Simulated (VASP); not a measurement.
# Cs2AgSbCl6 (Fm-3m) in VASP: a series of runs

Runs on Cs2AgSbCl6. Level: PBEsol. Tasks: single point.

All numbers are computed with VASP 6.6.1; they aren't measurements. Logs are shortened: lines on timing, memory, paths and dates and some standing lists are left out, and cuts for length are marked.

### Step 1. The cell of the first run

It takes space group Fm-3m (No. 225, cubic). Conventional cell: a = 10.664 Å, b = 10.664 Å, c = 10.664 Å, α = 90.00°, β = 90.00°, γ = 90.00°. Within 5.0 Å of Cs (site symmetry -43m) lie 12 Cl at 3.77 Å and 4 Ag at 4.62 Å and 4 Sb at 4.62 Å. Within 3.6 Å of Ag (site symmetry m-3m) lie 6 Cl at 2.71 Å. Sb (site symmetry m-3m) has 6 Cl at 2.63 Å within 3.5 Å. Within 3.5 Å of Cl (site symmetry 4mm) lie 1 Sb at 2.63 Å and 1 Ag at 2.71 Å.

### Step 2. Single point, PBEsol

Input file INCAR:

```
SYSTEM = Cs2AgSbCl6
  ALGO = Normal
  EDIFF = 1E-7
  ENCUT = 520
  GGA = PS
  ISIF = 2
  ISMEAR = 0
  LASPH = .TRUE.
  LCHARG = .FALSE.
  LREAL = .FALSE.
  LWAVE = .FALSE.
  NBANDS = 49
  NELM = 100
  PREC = Accurate
  SIGMA = 0.1
```

Input file KPOINTS:

```
k-points
0
G
  4 4 4
  0 0 0
```

Input file POSCAR:

```
Cs2AgSbCl6
1.0
    0.0000000000      5.3320000000      5.3320000000
    5.3320000000      0.0000000000      5.3320000000
    5.3320000000      5.3320000000      0.0000000000
Cs Ag Sb Cl
2 1 1 6
Direct
    0.2500000000      0.2500000000      0.2500000000
    0.7500000000      0.7500000000      0.7500000000
    0.5000000000      0.5000000000      0.5000000000
    0.0000000000      0.0000000000      0.0000000000
    0.7537300000      0.2462700000      0.2462700000
    0.2462700000      0.7537300000      0.2462700000
    0.2462700000      0.7537300000      0.7537300000
    0.7537300000      0.2462700000      0.7537300000
    0.2462700000      0.2462700000      0.7537300000
    0.7537300000      0.7537300000      0.2462700000
```

Potentials or basis: VASP PAW PBE potentials, release 64 (Cs_sv, Ag, Sb, Cl).

Launch:

```console
$ cat potpaw_PBE.64/Cs_sv/POTCAR potpaw_PBE.64/Ag/POTCAR potpaw_PBE.64/Sb/POTCAR potpaw_PBE.64/Cl/POTCAR > POTCAR
$ mpirun -np 1 vasp_std > vasp.out
```

OUTCAR:

```text
SYSTEM = Cs2AgSbCl6
   EDIFF = 1E-7
   ENCUT = 520
   GGA = PS
   ISIF = 2
   ISMEAR = 0
   LASPH = .TRUE.
   LREAL = .FALSE.
   NELM = 100
   PREC = Accurate

 ion  position               nearest neighbor table
   1  0.250  0.250  0.250-
   2  0.750  0.750  0.750-
   3  0.500  0.500  0.500-   5 2.71   6 2.71   7 2.71   8 2.71   9 2.71  10 2.71
   4  0.000  0.000  0.000-   5 2.63   6 2.63   7 2.63   8 2.63   9 2.63  10 2.63
   5  0.754  0.246  0.246-   4 2.63   3 2.71
   6  0.246  0.754  0.246-   4 2.63   3 2.71
   7  0.246  0.754  0.754-   4 2.63   3 2.71
   8  0.754  0.246  0.754-   4 2.63   3 2.71
   9  0.246  0.246  0.754-   4 2.63   3 2.71
  10  0.754  0.754  0.246-   4 2.63   3 2.71

  LATTYP: Found a face centered cubic cell.
 ALAT       =    10.6640000000

  Lattice vectors:

 A1 = (   0.0000000000,   5.3320000000,   5.3320000000)
 A2 = (   5.3320000000,   0.0000000000,   5.3320000000)
 A3 = (   5.3320000000,   5.3320000000,   0.0000000000)

Analysis of symmetry for initial positions (statically):
=====================================================================
 Subroutine PRICEL returns:
 Original cell was already a primitive cell.

 Routine SETGRP: Setting up the symmetry group for a
 face centered cubic supercell.

 Subroutine GETGRP returns: Found 48 space group operations
 (whereof 48 operations were pure point group operations)
 out of a pool of 48 trial point group operations.

The static configuration has the point symmetry O_h .

Analysis of symmetry for dynamics (positions and initial velocities):
=====================================================================
 Subroutine PRICEL returns:
 Original cell was already a primitive cell.

 Routine SETGRP: Setting up the symmetry group for a
 face centered cubic supercell.

 Subroutine GETGRP returns: Found 48 space group operations
 (whereof 48 operations were pure point group operations)
 out of a pool of 48 trial point group operations.

The dynamic configuration has the point symmetry O_h .

 Subroutine INISYM returns: Found 48 space group operations
 (whereof 48 operations are pure point group operations),
 and found     1 'primitive' translations

----------------------------------------------------------------------------------------

                                     Primitive cell

  volume of cell :     303.1799

  direct lattice vectors                    reciprocal lattice vectors
     0.000000000  5.332000000  5.332000000    -0.093773443  0.093773443  0.093773443
     5.332000000  0.000000000  5.332000000     0.093773443 -0.093773443  0.093773443
     5.332000000  5.332000000  0.000000000     0.093773443  0.093773443 -0.093773443

  length of vectors
     7.540586715  7.540586715  7.540586715     0.162420368  0.162420368  0.162420368

  position of ions in fractional coordinates (direct lattice)
     0.250000000  0.250000000  0.250000000
     0.750000000  0.750000000  0.750000000
     0.500000000  0.500000000  0.500000000
     0.000000000  0.000000000  0.000000000
     0.753730000  0.246270000  0.246270000
     0.246270000  0.753730000  0.246270000
     0.246270000  0.753730000  0.753730000
     0.753730000  0.246270000  0.753730000
     0.246270000  0.246270000  0.753730000
     0.753730000  0.753730000  0.246270000

  ion indices of the primitive-cell ions
   primitive index   ion index
                 1           1
                 2           2
                 3           3
                 4           4
                 5           5
                 6           6
                 7           7
                 8           8
                 9           9
                10          10

----------------------------------------------------------------------------------------

 KPOINTS: k-points

Automatic generation of k-mesh.
 Grid dimensions read from file:
 generate k-points for:    4    4    4

 Generating k-lattice:

  Cartesian coordinates                     Fractional coordinates (reciprocal lattice)
    -0.023443361  0.023443361  0.023443361     0.250000000  0.000000000  0.000000000
     0.023443361 -0.023443361  0.023443361     0.000000000  0.250000000  0.000000000
     0.023443361  0.023443361 -0.023443361     0.000000000  0.000000000  0.250000000

  Length of vectors
     0.040605092  0.040605092  0.040605092

  Shift w.r.t. Gamma in fractional coordinates (k-lattice)
     0.000000000  0.000000000  0.000000000

 Subroutine IBZKPT returns following result:
 ===========================================

 Found      8 irreducible k-points:

 Following reciprocal coordinates:
            Coordinates               Weight
  0.000000  0.000000  0.000000      1.000000
  0.250000  0.000000  0.000000      8.000000
  0.500000  0.000000  0.000000      4.000000
  0.250000  0.250000  0.000000      6.000000
  0.500000  0.250000  0.000000     24.000000
 -0.250000  0.250000  0.000000     12.000000
  0.500000  0.500000  0.000000      3.000000
 -0.250000  0.500000  0.250000      6.000000
   k-points           NKPTS =      8   k-points in BZ     NKDIM =      8   number of bands    NBANDS=     49
   number of dos      NEDOS =    301   number of ions     NIONS =     10
   total plane-waves  NPLWV = 175616
   dimension x,y,z NGX =    56 NGY =   56 NGZ =   56
   dimension x,y,z NGXF=   112 NGYF=  112 NGZF=  112
   ions per type =               2   1   1   6
   NGX,Y,Z   is equivalent  to a cutoff of  12.35, 12.35, 12.35 a.u.
   NGXF,Y,Z  is equivalent  to a cutoff of  24.69, 24.69, 24.69 a.u.
 SYSTEM =  Cs2AgSbCl6
   PREC   = accura    normal or accurate (medium, high low for compatibility)
   ISTART =      0    job   : 0-new  1-cont  2-samecut
   ICHARG =      2    charge: 1-file 2-atom 10-const
   ISPIN  =      1    spin polarized calculation?
   LNONCOLLINEAR =      F non collinear calculations
   LSORBIT =      F    spin-orbit coupling
   LASPH  =      T    aspherical Exc in radial PAW
   ENCUT  =  520.0 eV  38.22 Ry    6.18 a.u.  14.02 14.02 14.02*2*pi/ulx,y,z
   NELM   =    100;   NELMIN=  2; NELMDL= -5     # of ELM steps
   EDIFF  = 0.1E-06   stopping-criterion for ELM
   LREAL  =      F    real-space projection
   EDIFFG = 0.1E-05   stopping-criterion for IOM
   NSW    =      0    number of steps for IOM
   IBRION =     -1    ionic relax: 0-MD 1-quasi-New 2-CG
   NFREE  =      0    steps in history (QN), initial steepest desc. (CG)
   ISIF   =      2    stress and relaxation
   ISYM   =      2    0-nonsym 1-usesym 2-fastsym
   POTIM  = 0.5000    time-step for ionic-motion
   TEBEG  =    0.0;   TEEND  =   0.0 temperature during run
   PSTRESS=    0.0 pullay stress
   NELECT =      76.0000    total number of electrons
   NUPDOWN=      -1.0000    fix difference up-down
   EMIN   =  10.00;   EMAX   =-10.00  energy-range for DOS
   EFERMI =   0.00;   METHOD = LEGACY
   ISMEAR =     0;   SIGMA  =   0.10  broadening in eV -4-tet -1-fermi 0-gaus
   EFERMI_NEDOS =   21; number of points for ismear=-14 and -15
   IALGO  =     38    algorithm
   IMIX   =      4    mixing-type and parameters
     AMIX     =   0.40;   BMIX     =  1.00
     AMIX_MAG =   1.60;   BMIX_MAG =  1.00
  volume/ion in A,a.u.               =      30.32       204.60
  Fermi-wavevector in a.u.,A,eV,Ry     =   1.032237  1.950644 14.497174  1.065512
  Thomas-Fermi vector in A             =   2.166424
   LORBIT       =      0    0 simple, 1 ext, 2 COOP (PROOUT), +10 PAW based schemes
   GGA     = PS    functional components
   LHFCALC =     F    Hartree Fock is set to
   AEXX    =    0.0000 exact exchange contribution
   IVDW    =     0    specifies the selected vdW correction
   LEPSILON=     F    determine dielectric tensor
   LRPA    =     F    only Hartree local field effects (RPA)
 non-spin polarized calculation
 Gauss-broadening in eV      SIGMA  =   0.10
  energy-cutoff  :      520.00
  volume of cell :      303.18
 maximum number of plane-waves:      8192
   NGX = 29   NGY = 29   NGZ = 29

 number of electron      76.0000013 magnetization

 Free energy of the ion-electron system (eV)
  ---------------------------------------------------
  ext. energy  EPLUGINS =         0.00000000
  ---------------------------------------------------
  free energy    TOTEN  =       -34.65792154 eV

  energy without entropy =      -34.65792154  energy(sigma->0) =      -34.65792154

 E-fermi :   2.6474     XC(G=0):  -8.5690

 val. band max:        2.1397854467   @ k =   0.5000   0.5000   0.0000
 cond. band min:       3.3399129819   @ k =   0.5000   0.0000   0.0000
 fundamental gap:      1.2001275352
 Fermi energy:         2.6474054690

 k-point     1 :       0.0000    0.0000    0.0000
  band No.  band energies     occupation
      1     -18.7375      2.00000
      2     -18.7231      2.00000
      3     -13.3513      2.00000
      4     -12.7197      2.00000
      5     -12.7197      2.00000
      6     -12.7197      2.00000
[... 41 lines left out ...]
     48       7.4712      0.00000
     49       7.6481      0.00000

 k-point     2 :       0.2500    0.0000    0.0000
  band No.  band energies     occupation
      1     -18.7349      2.00000
      2     -18.7248      2.00000
      3     -13.3086      2.00000
      4     -12.7915      2.00000
      5     -12.7044      2.00000
      6     -12.7044      2.00000
[... 41 lines left out ...]
     48       7.7471      0.00000
     49       7.9071      0.00000

 k-point     3 :       0.5000    0.0000    0.0000
  band No.  band energies     occupation
      1     -18.7294      2.00000
      2     -18.7294      2.00000
      3     -13.2509      2.00000
      4     -12.8777      2.00000
      5     -12.6850      2.00000
      6     -12.6850      2.00000
[... 249 lines left out ...]
     48       8.4104      0.00000
     49       8.8539      0.00000

 k-point     8 :      -0.2500    0.5000    0.2500
  band No.  band energies     occupation
      1     -18.7291      2.00000
      2     -18.7291      2.00000
      3     -13.2350      2.00000
      4     -12.8106      2.00000
      5     -12.7271      2.00000
      6     -12.7271      2.00000
[... 41 lines left out ...]
     48       8.4322      0.00000
     49       8.4659      0.00000

------------------------ aborting loop because EDIFF is reached ----------------------------------------

  FORCE on cell =-STRESS in cart. coord.  units (eV):
  Direction    XX          YY          ZZ          XY          YZ          ZX
  --------------------------------------------------------------------------------------
  -------------------------------------------------------------------------------------
  Total       -0.8818187     -0.8818187     -0.8818187      0.0000000      0.0000000     -0.0000000
  in kB       -4.6600381     -4.6600381     -4.6600381      0.0000000      0.0000000     -0.0000000
  external PRESSURE =      -4.6600381 kB  Pullay stress =       0.0000000 kB

 VOLUME and BASIS-vectors are now :
 -----------------------------------------------------------------------------
  energy-cutoff  :      520.00
  volume of cell :      303.18
      direct lattice vectors                 reciprocal lattice vectors
     0.000000000  5.332000000  5.332000000    -0.093773443  0.093773443  0.093773443
     5.332000000  0.000000000  5.332000000     0.093773443 -0.093773443  0.093773443
     5.332000000  5.332000000  0.000000000     0.093773443  0.093773443 -0.093773443

 POSITION                                       TOTAL-FORCE (eV/Angst)
 -----------------------------------------------------------------------------------
      2.66600      2.66600      2.66600        -0.000000     -0.000000      0.000000
      7.99800      7.99800      7.99800        -0.000000     -0.000000      0.000000
      5.33200      5.33200      5.33200        -0.000000     -0.000000      0.000000
      0.00000      0.00000      0.00000        -0.000000     -0.000000      0.000000
      2.62622      5.33200      5.33200         0.240585     -0.000000      0.000000
      5.33200      2.62622      5.33200        -0.000000      0.240585      0.000000
      8.03778      5.33200      5.33200        -0.240585     -0.000000      0.000000
      5.33200      8.03778      5.33200        -0.000000     -0.240585      0.000000
      5.33200      5.33200      2.62622        -0.000000     -0.000000      0.240585
      5.33200      5.33200      8.03778        -0.000000     -0.000000     -0.240585
 -----------------------------------------------------------------------------------
    total drift:                                0.000000      0.000000     -0.000000

  FREE ENERGIE OF THE ION-ELECTRON SYSTEM (eV)
  ---------------------------------------------------
  free  energy   TOTEN  =       -34.6579215440 eV

  energy  without entropy=      -34.6579215440  energy(sigma->0) =      -34.65792154
```

It took 1.8 min on 1 thread of AMD EPYC 9R45 (Zen 5), shared host; peak memory 0.45 GiB.

Results:

* Free energy: -34.6579 eV
* Pressure: -0.5 GPa
* Largest force: 0.241 eV/Å
* Band gap on the k mesh: 1.20 eV (least direct gap 2.36 eV)

Forces in eV/Å, atoms in the order of the input:
```
Cs   0.000  0.000  0.000
Cs   0.000  0.000  0.000
Ag   0.000  0.000  0.000
Sb   0.000  0.000  0.000
Cl   0.241  0.000  0.000
Cl   0.000  0.241  0.000
Cl  -0.241  0.000  0.000
Cl   0.000 -0.241  0.000
Cl   0.000  0.000  0.241
Cl   0.000  0.000 -0.241
```

Levels at points of the mesh, in eV from the valence-band top:
| k point | band 36 | band 37 | band 38 | band 39 | band 40 | band 41 |
| --- | --- | --- | --- | --- | --- | --- |
| (0.00, 0.00, 0.00) | -2.09 | -1.24 | -1.24 | 2.19 | 2.19 | 2.19 |
| (0.50, 0.00, 0.00) | -1.80 | -1.80 | -1.31 | 1.20 | 3.46 | 3.46 |
| (0.50, 0.50, 0.00) | -2.04 | -1.24 | 0.00 | 2.69 | 2.69 | 3.04 |

Caveat: the PAW data sets were made with another functional, which shifts forces and pressure a little; spin-orbit coupling is left out, which moves the levels of the heavy elements.

### Step 3. Single point, PBEsol

This run uses another cell than the first one, of 29.55 Å³/atom.

Input file INCAR:

```
SYSTEM = Cs2AgSbCl6
PREC     = Accurate       ! precision mode
ENCUT    = 520            ! plane-wave cutoff, eV
EDIFF    = 1E-7           ! SCF threshold, eV
ISMEAR   = 0              ! smearing method
SIGMA    = 0.02           ! smearing width, eV
LREAL    = .FALSE.        ! projectors in reciprocal space
LASPH    = .TRUE.         ! aspherical terms in the spheres
NELM     = 80             ! most SCF steps
ALGO     = Normal         ! electronic algorithm
ISIF     = 2              ! what is computed and relaxed
LWAVE    = .FALSE.        ! write WAVECAR
LCHARG   = .FALSE.        ! write CHGCAR
GGA      = PS             ! functional
NBANDS   = 49             ! bands
```

Input file KPOINTS:

```
Automatic mesh
0
G
  6 6 6
  0 0 0
```

Input file POSCAR:

```
Cs2AgSbCl6
1.0
    0.0000000000      5.2864523552      5.2864523552
    5.2864523552      0.0000000000      5.2864523552
    5.2864523552      5.2864523552      0.0000000000
Cs Ag Sb Cl
2 1 1 6
Direct
    0.2500000000      0.2500000000      0.2500000000
    0.7500000000      0.7500000000      0.7500000000
    0.5000000000      0.5000000000      0.5000000000
    0.0000000000      0.0000000000      0.0000000000
    0.7502256557      0.2497743443      0.2497743443
    0.2497743443      0.7502256557      0.2497743443
    0.2497743443      0.7502256557      0.7502256557
    0.7502256557      0.2497743443      0.7502256557
    0.2497743443      0.2497743443      0.7502256557
    0.7502256557      0.7502256557      0.2497743443
```

Potentials or basis: VASP PAW PBE potentials, release 64 (Cs_sv, Ag, Sb, Cl).

Launch:

```console
$ cat potpaw_PBE.64/Cs_sv/POTCAR potpaw_PBE.64/Ag/POTCAR potpaw_PBE.64/Sb/POTCAR potpaw_PBE.64/Cl/POTCAR > POTCAR
$ mpirun -np 1 vasp_std > vasp.out
```

It took 3.3 min on 1 thread of AMD EPYC 9R45 (Zen 5), shared host; peak memory 0.53 GiB.

It converged, with:

```yaml
Free_energy: -34.6969 eV
Pressure: -0.1 GPa
Largest_force: 0.008 eV/Å
Band_gap_on_the_k_mesh: 1.13 eV (least direct gap 2.28 eV)
```

Forces on the atoms (eV/Å):
```
Cs   0.000  0.000  0.000
Cs   0.000  0.000  0.000
Ag   0.000  0.000  0.000
Sb   0.000  0.000  0.000
Cl  -0.008  0.000  0.000
Cl   0.000 -0.008  0.000
Cl   0.008  0.000  0.000
Cl   0.000  0.008  0.000
Cl   0.000  0.000 -0.008
Cl   0.000  0.000  0.008
```

Levels at points of the mesh, in eV from the valence-band top:
```
           k point  band 36  band 37  band 38  band 39  band 40  band 41
(0.00, 0.00, 0.00)    -2.17    -1.17    -1.17     2.01     2.01     2.01
(0.50, 0.00, 0.00)    -1.80    -1.80    -1.50     1.13     3.33     3.33
(0.50, 0.50, 0.00)    -2.11    -1.18     0.00     2.51     2.51     2.86
```

Caveat: the PAW data sets were made with another functional, which shifts forces and pressure a little; spin-orbit coupling is left out, which moves the levels of the heavy elements. As with any semilocal functional, this PBEsol gap is likely too small.
